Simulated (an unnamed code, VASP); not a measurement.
# Te4O9 (R-3) in two plane-wave programs, part 3 of 3

One calculation is typed for both programs; each brings its own data sets. How far apart do they land? Of the first pair: The structure shown is the start of the unnamed-code relaxation below; VASP solves that cell, so the two are compared at the walk's first step.

VASP 6.6.1 and the unnamed code.

So far. Step 4 (Comparison): The forces differ by 46 meV/Å r.m.s., which is 37.7 % of the r.m.s. force of 0.123 eV/Å (both taken over all components). Step 5 (unnamed code: relaxation, LDA): This is the run of step 2 again, met here at its other cell.

## 6. VASP: single point, LDA, relaxed cell, pair 2

Level of this step: LDA; plane waves and PAW (Te, O) (VASP).

The same cell, functional (in two slightly different forms), mesh and smearing now go to VASP, with its own data sets.

Input file INCAR:

```
SYSTEM = Te4O9
PREC = Accurate
ENCUT = 600
EDIFF = 1E-06
NELM = 120
ISMEAR = -1
SIGMA = 0.01
LREAL = .FALSE.
ALGO = Normal
GGA = PW92
NBANDS = 96
LORBIT = 11
LWAVE = .FALSE.
LCHARG = .FALSE.
ISIF = 2
LASPH = .TRUE.
GGA_COMPAT = .FALSE.
EFERMI = MIDGAP
KPAR = 4
```

Input file POSCAR:

```
Te4O9
1.0
    4.6244444788      2.6699242647      4.6810009396
   -4.6244444788      2.6699242647      4.6810009396
    0.0000000000     -5.3398485294      4.6810009396
Te O
8 18
Direct
    0.1795274534      0.1795274534      0.1795274534
    0.8204725466      0.8204725466      0.8204725466
    0.3049141079      0.8430280310      0.6046065964
    0.8430280310      0.6046065964      0.3049141079
    0.6046065964      0.3049141079      0.8430280310
    0.6950858921      0.1569719690      0.3953934036
    0.1569719690      0.3953934036      0.6950858921
    0.3953934036      0.6950858921      0.1569719690
    0.9471110690      0.0647389181      0.2768230555
    0.0647389181      0.2768230555      0.9471110690
    0.2768230555      0.9471110690      0.0647389181
    0.0528889310      0.9352610819      0.7231769445
    0.9352610819      0.7231769445      0.0528889310
    0.7231769445      0.0528889310      0.9352610819
    0.9132317533      0.5843957539      0.7193329013
    0.5843957539      0.7193329013      0.9132317533
    0.7193329013      0.9132317533      0.5843957539
    0.0867682467      0.4156042461      0.2806670987
    0.4156042461      0.2806670987      0.0867682467
    0.2806670987      0.0867682467      0.4156042461
    0.7777160608      0.2959831163      0.5724969045
    0.2959831163      0.5724969045      0.7777160608
    0.5724969045      0.7777160608      0.2959831163
    0.2222839392      0.7040168837      0.4275030955
    0.7040168837      0.4275030955      0.2222839392
    0.4275030955      0.2222839392      0.7040168837
```

Input file KPOINTS:

```
Automatic mesh
0
Gamma
4 4 4
0 0 0
```

PAW data sets: Te and O (LDA family, release 64).

Command:

```sh
mpirun -np 4 vasp_std
```

The program printed:

```text
[banner, memory and clock lines left out]
running    4 mpi-ranks, on    1 nodes
[...]
[... a notice as in an earlier step ...]

 [... a notice as in an earlier step ...]

 LDA part: xc-table for (Slater(with rela. corr.)+PW92), standard interpolation
 POSCAR, INCAR and KPOINTS ok, starting setup
[...]
entering main loop
       N       E                     dE             d eps       ncg     rms          rms(c)
DAV:   1     0.114595346636E+04    0.11460E+04   -0.85780E+04  2704   0.169E+03
DAV:   2    -0.896511017155E+02   -0.12356E+04   -0.11966E+04  3312   0.336E+02
DAV:   3    -0.190001914954E+03   -0.10035E+03   -0.99027E+02  3080   0.102E+02
DAV:   4    -0.192195656854E+03   -0.21937E+01   -0.21778E+01  3352   0.152E+01
[...]
DAV:  15    -0.160049052816E+03    0.78809E-06   -0.45554E-05  2992   0.235E-02    0.114E-01
DAV:  16    -0.160049050869E+03    0.19472E-05   -0.47507E-06  2744   0.999E-03    0.928E-02
DAV:  17    -0.160049050266E+03    0.60297E-06   -0.32374E-06  2352   0.618E-03
   1 F= -.16004905E+03 E0= -.16004905E+03  d E =0.000000E+00
```

Hardware: 4 MPI ranks of Intel Xeon 6975P-C (Granite Rapids), shared host.

OUTCAR, selected parts (step 6):

```text
  Total       -0.4540789     -0.4540789     -0.0177124      0.0000001      0.0000000      0.0000000
  in kB       -2.0979419     -2.0979419     -0.0818349      0.0000003      0.0000000      0.0000000
  external PRESSURE =      -1.4259062 kB  Pullay stress =       0.0000000 kB

 POSITION                                       TOTAL-FORCE (eV/Angst)
 -----------------------------------------------------------------------------------
      0.00000      0.00000      2.52110         0.000000     -0.000000     -0.001527
      0.00000      0.00000     11.52190         0.000000     -0.000000      0.001527
     -2.48848     -0.16359      8.20368         0.029278      0.038627      0.124397
      1.10257      2.23688      8.20368         0.018813     -0.044669      0.124397
      1.38591     -2.07329      8.20368        -0.048091      0.006042      0.124397
      2.48848      0.16359      5.83932        -0.029278     -0.038627     -0.124397
     -1.10257     -2.23688      5.83932        -0.018813      0.044669     -0.124397
     -1.38591      2.07329      5.83932         0.048091     -0.006042     -0.124397
      4.08048      1.22337      6.03228         0.013433      0.012398      0.019176
     -0.98077     -4.14549      6.03228         0.004020     -0.017833      0.019176
     -3.09971      2.92212      6.03228        -0.017454      0.005435      0.019176
     -4.08048     -1.22337      8.01072        -0.013433     -0.012398     -0.019176
      0.98077      4.14549      8.01072        -0.004020      0.017833     -0.019176
      3.09971     -2.92212      8.01072         0.017454     -0.005435     -0.019176
[...]
-----------------------------------------------------------------------------------
    total drift:                               -0.000000      0.000000     -0.000000

  FREE ENERGIE OF THE ION-ELECTRON SYSTEM (eV)
  ---------------------------------------------------
  free  energy   TOTEN  =      -160.0490502660 eV

  energy  without entropy=     -160.0490502660  energy(sigma->0) =     -160.04905027

[... 1 part as in an earlier step ...]

[... 2 further parts left out ...]
[key lines of the parts left out:]
E-fermi :   6.0841
```

The run ends at a pressure of -0.14 GPa, with forces up to 0.13 eV/Å.

## 7. Comparison

What differs besides the data sets and the points named for the pairs above, as far as they apply: the data sets hold 236 valence electrons in the unnamed code (on its default PAW (the set named soft_2) files) and 156 in VASP; the cutoff is 420 eV in the unnamed code and 600 eV in VASP; the unnamed code's pressure holds a Pulay correction, VASP's none. Total energies have different zeros and are not compared.

Compared:

```csv
quantity,unnamed code,VASP,difference
pressure (GPa),0.01,-0.14,+0.15
gap on the k mesh (eV),2.266,2.252,+0.014
```

Forces on 7 of the 26 atoms, those with the largest forces and the largest differences (eV/Å; atoms numbered as in POSCAR):

```csv
atom,"unnamed code x, y, z","VASP x, y, z"
Te3,"0.002, 0.000, 0.002","0.029, 0.039, 0.124"
Te4,"-0.001, -0.002, 0.002","0.019, -0.045, 0.124"
Te5,"-0.001, 0.002, 0.002","-0.048, 0.006, 0.124"
Te6,"-0.002, 0.000, -0.002","-0.029, -0.039, -0.124"
Te7,"0.001, 0.002, -0.002","-0.019, 0.045, -0.124"
Te8,"0.001, -0.002, -0.002","0.048, -0.006, -0.124"
O16,"0.000, -0.002, 0.002","-0.023, -0.049, 0.014"
```

The forces differ by 41 meV/Å r.m.s., where the r.m.s. force is 0.002 eV/Å in the unnamed code and 0.042 eV/Å in VASP: the atoms lie near their places of rest in the unnamed code, so a percentage would say little (all taken over all components). A gap on the mesh is an upper bound, since the band edges may lie between its points.

## 8. What came out

| Item | Value |
| --- | --- |
| r.m.s. force difference (single point, LDA, start cell, pair 1) | 46 meV/Å |
| r.m.s. force difference (single point, LDA, relaxed cell, pair 2) | 41 meV/Å |

The r.m.s. force difference is 46 meV/Å (single point, LDA, start cell, pair 1), beyond the 12 meV/Å picked in this series as the mark of a large difference. The data sets hold unlike numbers of valence electrons (236 in the unnamed code and 156 in VASP), so part of the differences may come from the potentials. What causes the difference of the single point, LDA, start cell, pair 1 pair stays open here. What causes the difference of the single point, LDA, relaxed cell, pair 2 pair stays open here. How closely two codes agree says nothing of how well the functional describes the real material.

[Lines on the potential files, build, host, timing and source positions are cut from VASP's logs without a mark.]

[Logs are printed without paths, hosts, clocks, repeated set-up lines and the standing remarks that a program may print on its own settings, such as how far it seeks lower states.]

[Hosts, paths, dates, database ids (printed as entryN), source tags and the programs' standing remarks are cut or masked in the printed files.]

[VASP runs that did not converge can be left out without a line of their own.]
